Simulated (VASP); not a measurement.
# YAu2 (I4/mmm) in VASP: single point with PBEsol

Aim: the single point of YAu2 with PBEsol.

All numbers are computed with VASP 6.6.1; they aren't measurements. Logs are shortened: lines on timing, memory, paths and dates and some standing lists are left out, and cuts for length are marked.

**1. The cell of the first run**

It takes space group I4/mmm (No. 139, tetragonal). The conventional cell has a = 3.820 Å, b = 3.820 Å, c = 9.266 Å, α = 90.00°, β = 90.00°, γ = 90.00°. Within 4.1 Å of Y (site symmetry 4/mmm) lie 10 Au at 3.10 Å and 4 Y at 3.82 Å. Au (site symmetry 4mm) has 9 Au at 3.06 to 3.82 Å and 5 Y at 3.10 Å within 4.0 Å.

**2. Single point, PBEsol**

The input, INCAR:

```
SYSTEM = YAu2
ALGO = Normal ; EDIFF = 1E-7
ENCUT = 520 ; GGA = PS
ISIF = 2 ; ISMEAR = 0
LASPH = .True. ; LCHARG = .False.
LREAL = .False. ; LWAVE = .False.
NBANDS = 24 ; NELM = 60
PREC = Accurate ; SIGMA = 0.15
```

The input, KPOINTS:

```
k-points
0
Gamma
  11 11 11
  0 0 0
```

The input, POSCAR:

```
YAu2
1.0
   -1.9097777442      1.9097777442      4.6329609506
    1.9097777442     -1.9097777442      4.6329609506
    1.9097777442      1.9097777442     -4.6329609506
Y Au
1 2
Direct
    0.0000000000      0.0000000000      0.0000000000
    0.6651470000      0.6651470000      0.0000000000
    0.3348530000      0.3348530000      0.0000000000
```

Potentials or basis: VASP PAW PBE potentials, release 64 (Y_sv, Au).

The run is started by

```bash
$ cat potpaw_PBE.64/Y_sv/POTCAR potpaw_PBE.64/Au/POTCAR > POTCAR
$ mpirun -np 1 vasp_std > vasp.out
```

OUTCAR:

```text
SYSTEM = YAu2
   EDIFF = 1E-7
   ENCUT = 520
   GGA = PS
   ISIF = 2
   ISMEAR = 0
   LASPH = .True.
   LREAL = .False.
   NELM = 60
   PREC = Accurate

 ion  position               nearest neighbor table
   1  0.000  0.000  0.000-   2 3.10   3 3.10   2 3.10   3 3.10   2 3.10   2 3.10   2 3.10   3 3.10
                             3 3.10   3 3.10
   2  0.665  0.665  0.000-   3 3.06   1 3.10   1 3.10   1 3.10   1 3.10   1 3.10   3 3.13   3 3.13
                             3 3.13   3 3.13
   3  0.335  0.335  0.000-   2 3.06   1 3.10   1 3.10   1 3.10   1 3.10   1 3.10   2 3.13   2 3.13
                             2 3.13   2 3.13

  LATTYP: Found a body centered tetragonal cell.
 ALAT       =     3.8195554884
 C/A-ratio  =     2.4259162956

  Lattice vectors:

 A1 = (  -1.9097777442,   1.9097777442,   4.6329609506)
 A2 = (   1.9097777442,  -1.9097777442,   4.6329609506)
 A3 = (   1.9097777442,   1.9097777442,  -4.6329609506)

Analysis of symmetry for initial positions (statically):
=====================================================================
 Subroutine PRICEL returns:
 Original cell was already a primitive cell.

 Routine SETGRP: Setting up the symmetry group for a
 body centered tetragonal supercell.

 Subroutine GETGRP returns: Found 16 space group operations
 (whereof 16 operations were pure point group operations)
 out of a pool of 16 trial point group operations.

The static configuration has the point symmetry D_4h.

Analysis of symmetry for dynamics (positions and initial velocities):
=====================================================================
 Subroutine PRICEL returns:
 Original cell was already a primitive cell.

 Routine SETGRP: Setting up the symmetry group for a
 body centered tetragonal supercell.

 Subroutine GETGRP returns: Found 16 space group operations
 (whereof 16 operations were pure point group operations)
 out of a pool of 16 trial point group operations.

The dynamic configuration has the point symmetry D_4h.

 Subroutine INISYM returns: Found 16 space group operations
 (whereof 16 operations are pure point group operations),
 and found     1 'primitive' translations

----------------------------------------------------------------------------------------

                                     Primitive cell

  volume of cell :      67.5903

  direct lattice vectors                    reciprocal lattice vectors
    -1.909777744  1.909777744  4.632960951     0.000000000  0.261810570  0.107922343
     1.909777744 -1.909777744  4.632960951     0.261810570  0.000000000  0.107922343
     1.909777744  1.909777744 -4.632960951     0.261810570  0.261810570  0.000000000

  length of vectors
     5.362725915  5.362725915  5.362725915     0.283181932  0.283181932  0.370256059

  position of ions in fractional coordinates (direct lattice)
     0.000000000  0.000000000  0.000000000
     0.665147000  0.665147000  0.000000000
     0.334853000  0.334853000  0.000000000

  ion indices of the primitive-cell ions
   primitive index   ion index
                 1           1
                 2           2
                 3           3

----------------------------------------------------------------------------------------

 KPOINTS: k-points

Automatic generation of k-mesh.
 Grid dimensions read from file:
 generate k-points for:   11   11   11

 Generating k-lattice:

  Cartesian coordinates                     Fractional coordinates (reciprocal lattice)
     0.000000000  0.023800961  0.009811122     0.090909091  0.000000000 -0.000000000
     0.023800961  0.000000000  0.009811122     0.000000000  0.090909091 -0.000000000
     0.023800961  0.023800961  0.000000000     0.000000000  0.000000000  0.090909091

  Length of vectors
     0.025743812  0.025743812  0.033659642

  Shift w.r.t. Gamma in fractional coordinates (k-lattice)
     0.000000000  0.000000000  0.000000000

 Subroutine IBZKPT returns following result:
 ===========================================

 Found    126 irreducible k-points:

 Following reciprocal coordinates:
            Coordinates               Weight
  0.000000  0.000000  0.000000      1.000000
  0.090909  0.000000  0.000000      8.000000
  0.181818  0.000000  0.000000      8.000000
  0.272727 -0.000000  0.000000      8.000000
  0.363636  0.000000 -0.000000      8.000000
  0.454545  0.000000  0.000000      8.000000
[... 16 lines left out ...]
 -0.272727  0.181818 -0.000000     16.000000
 -0.181818  0.181818  0.000000      4.000000
 [... further k-points ...]
   k-points           NKPTS =    126   k-points in BZ     NKDIM =    126   number of bands    NBANDS=     24
   number of dos      NEDOS =    301   number of ions     NIONS =      3
   total plane-waves  NPLWV =  64000
   dimension x,y,z NGX =    40 NGY =   40 NGZ =   40
   dimension x,y,z NGXF=    80 NGYF=   80 NGZF=   80
   ions per type =               1   2
   NGX,Y,Z   is equivalent  to a cutoff of  12.40, 12.40, 12.40 a.u.
   NGXF,Y,Z  is equivalent  to a cutoff of  24.80, 24.80, 24.80 a.u.
 SYSTEM =  YAu2
   PREC   = accura    normal or accurate (medium, high low for compatibility)
   ISTART =      0    job   : 0-new  1-cont  2-samecut
   ICHARG =      2    charge: 1-file 2-atom 10-const
   ISPIN  =      1    spin polarized calculation?
   LNONCOLLINEAR =      F non collinear calculations
   LSORBIT =      F    spin-orbit coupling
   LASPH  =      T    aspherical Exc in radial PAW
   ENCUT  =  520.0 eV  38.22 Ry    6.18 a.u.   9.97  9.97  9.97*2*pi/ulx,y,z
   NELM   =     60;   NELMIN=  2; NELMDL= -5     # of ELM steps
   EDIFF  = 0.1E-06   stopping-criterion for ELM
   LREAL  =      F    real-space projection
   EDIFFG = 0.1E-05   stopping-criterion for IOM
   NSW    =      0    number of steps for IOM
   IBRION =     -1    ionic relax: 0-MD 1-quasi-New 2-CG
   NFREE  =      0    steps in history (QN), initial steepest desc. (CG)
   ISIF   =      2    stress and relaxation
   ISYM   =      2    0-nonsym 1-usesym 2-fastsym
   POTIM  = 0.5000    time-step for ionic-motion
   TEBEG  =    0.0;   TEEND  =   0.0 temperature during run
   PSTRESS=    0.0 pullay stress
   NELECT =      33.0000    total number of electrons
   NUPDOWN=      -1.0000    fix difference up-down
   EMIN   =  10.00;   EMAX   =-10.00  energy-range for DOS
   EFERMI =   0.00;   METHOD = LEGACY
   ISMEAR =     0;   SIGMA  =   0.15  broadening in eV -4-tet -1-fermi 0-gaus
   EFERMI_NEDOS =   21; number of points for ismear=-14 and -15
   IALGO  =     38    algorithm
   IMIX   =      4    mixing-type and parameters
     AMIX     =   0.40;   BMIX     =  1.00
     AMIX_MAG =   1.60;   BMIX_MAG =  1.00
  volume/ion in A,a.u.               =      22.53       152.04
  Fermi-wavevector in a.u.,A,eV,Ry     =   1.289094  2.436035 22.609676  1.661764
  Thomas-Fermi vector in A             =   2.421008
   LORBIT       =      0    0 simple, 1 ext, 2 COOP (PROOUT), +10 PAW based schemes
   GGA     = PS    functional components
   LHFCALC =     F    Hartree Fock is set to
   AEXX    =    0.0000 exact exchange contribution
   IVDW    =     0    specifies the selected vdW correction
   LEPSILON=     F    determine dielectric tensor
   LRPA    =     F    only Hartree local field effects (RPA)
 non-spin polarized calculation
 Gauss-broadening in eV      SIGMA  =   0.15
  energy-cutoff  :      520.00
  volume of cell :       67.59
 maximum number of plane-waves:      1836
   NGX = 19   NGY = 19   NGZ = 19

 number of electron      33.0000001 magnetization

 Free energy of the ion-electron system (eV)
  ---------------------------------------------------
  ext. energy  EPLUGINS =         0.00000000
  ---------------------------------------------------
  free energy    TOTEN  =       -17.05929139 eV

  energy without entropy =      -17.04400939  energy(sigma->0) =      -17.05165039

 E-fermi :   6.0183     XC(G=0): -11.2356

 val. band max:        6.0056383377   @ k =  -0.1818   0.2727   0.0909
 cond. band min:       6.0183320580   @ k =  -0.3636   0.1818   0.0000
 fundamental gap:      0.0126937203
 Fermi energy:         6.0182645872

 k-point     1 :       0.0000    0.0000    0.0000
  band No.  band energies     occupation
      1     -36.8208      2.00000
      2     -16.8210      2.00000
      3     -16.7575      2.00000
      4     -16.7575      2.00000
      5      -1.6591      2.00000
      6       0.9500      2.00000
[... 16 lines left out ...]
     23      14.1014      0.00000
     24      14.6648      0.00000

 k-point     2 :       0.0909    0.0000    0.0000
  band No.  band energies     occupation
      1     -36.8200      2.00000
      2     -16.8197      2.00000
      3     -16.7720      2.00000
      4     -16.7563      2.00000
      5      -1.5297      2.00000
      6       0.9588      2.00000
[... 16 lines left out ...]
     23      13.4483      0.00000
     24      13.9462      0.00000

 k-point     3 :       0.1818    0.0000    0.0000
  band No.  band energies     occupation
      1     -36.8178      2.00000
      2     -16.8168      2.00000
      3     -16.8101      2.00000
      4     -16.7533      2.00000
      5      -1.1557      2.00000
      6       0.9447      2.00000
[... 16 lines left out ...]
     23      12.4462      0.00000
     24      13.7104      0.00000

 k-point     4 :       0.2727   -0.0000    0.0000
  band No.  band energies     occupation
      1     -36.8148      2.00000
      2     -16.8611      2.00000
      3     -16.8112      2.00000
      4     -16.7494      2.00000
      5      -0.5885      2.00000
      6       0.7892      2.00000
[... 16 lines left out ...]
     23      12.0149      0.00000
     24      13.7511      0.00000

 k-point     5 :       0.3636    0.0000   -0.0000
  band No.  band energies     occupation
      1     -36.8121      2.00000
      2     -16.9065      2.00000
      3     -16.8068      2.00000
      4     -16.7457      2.00000
      5       0.0415      2.00000
      6       0.5587      2.00000
[... 451 lines left out ...]
 k-point    22 :      -0.3636    0.1818    0.0000
  band No.  band energies     occupation
      1     -36.8094      2.00000
      2     -16.8994      2.00000
      3     -16.8018      2.00000
      4     -16.7958      2.00000
      5       0.0069      2.00000
      6       0.7389      2.00000
[... 16 lines left out ...]
     23      11.9195      0.00000
     24      13.5093      0.00000

 k-point    23 :      -0.2727    0.1818   -0.0000
  band No.  band energies     occupation
      1     -36.8120      2.00000
      2     -16.8549      2.00000
      3     -16.8054      2.00000
      4     -16.8004      2.00000
      5      -0.4702      2.00000
      6       0.8852      2.00000
[... 16 lines left out ...]
     23      12.2911      0.00000
     24      13.5403      0.00000

 k-point    24 :      -0.1818    0.1818    0.0000
  band No.  band energies     occupation
      1     -36.8149      2.00000
      2     -16.8099      2.00000
      3     -16.8084      2.00000
      4     -16.8030      2.00000
      5      -0.8760      2.00000
      6       1.0316      2.00000
[... 16 lines left out ...]
     23      12.8113      0.00000
     24      13.4365      0.00000

 [... further k-points ...]
[... 5 lines left out ...]
  --------------------------------------------------------------------------------------
  -------------------------------------------------------------------------------------
  Total       -3.9015708     -3.9015708     -4.6421207      0.0000000      0.0000000      0.0000000
  in kB      -92.4838265    -92.4838265   -110.0380092      0.0000000      0.0000000      0.0000000
  external PRESSURE =     -98.3352207 kB  Pullay stress =       0.0000000 kB

 VOLUME and BASIS-vectors are now :
 -----------------------------------------------------------------------------
  energy-cutoff  :      520.00
  volume of cell :       67.59
      direct lattice vectors                 reciprocal lattice vectors
    -1.909777744  1.909777744  4.632960951     0.000000000  0.261810570  0.107922343
     1.909777744 -1.909777744  4.632960951     0.261810570  0.000000000  0.107922343
     1.909777744  1.909777744 -4.632960951     0.261810570  0.261810570  0.000000000

 POSITION                                       TOTAL-FORCE (eV/Angst)
 -----------------------------------------------------------------------------------
      0.00000      0.00000      0.00000         0.000000      0.000000     -0.000000
      0.00000      0.00000      6.16320        -0.000000     -0.000000     -0.071574
      0.00000      0.00000      3.10272         0.000000      0.000000      0.071574
 -----------------------------------------------------------------------------------
    total drift:                                0.000000      0.000000     -0.000000

  FREE ENERGIE OF THE ION-ELECTRON SYSTEM (eV)
  ---------------------------------------------------
  free  energy   TOTEN  =       -17.0592913942 eV

  energy  without entropy=      -17.0440093899  energy(sigma->0) =      -17.05165039
```

It took 3 min on 1 thread of Intel Xeon Platinum 8375C at 2.90GHz (Ice Lake), shared host; peak memory 0.4 GiB.

What came out:

* Free energy: -17.0593 eV
* Pressure: -9.8 GPa
* Largest force: 0.072 eV/Å

Forces in eV/Å, atoms in the order of the input:
```
Y    0.000  0.000  0.000
Au   0.000  0.000 -0.072
Au   0.000  0.000  0.072
```

Stress tensor (GPa, compression positive):
```
 -9.25   0.00   0.00
  0.00  -9.25   0.00
  0.00   0.00 -11.00
```

Caveat: the PAW data sets were made with another functional, which shifts forces and pressure a little; spin-orbit coupling is left out, which moves the levels of the heavy elements.
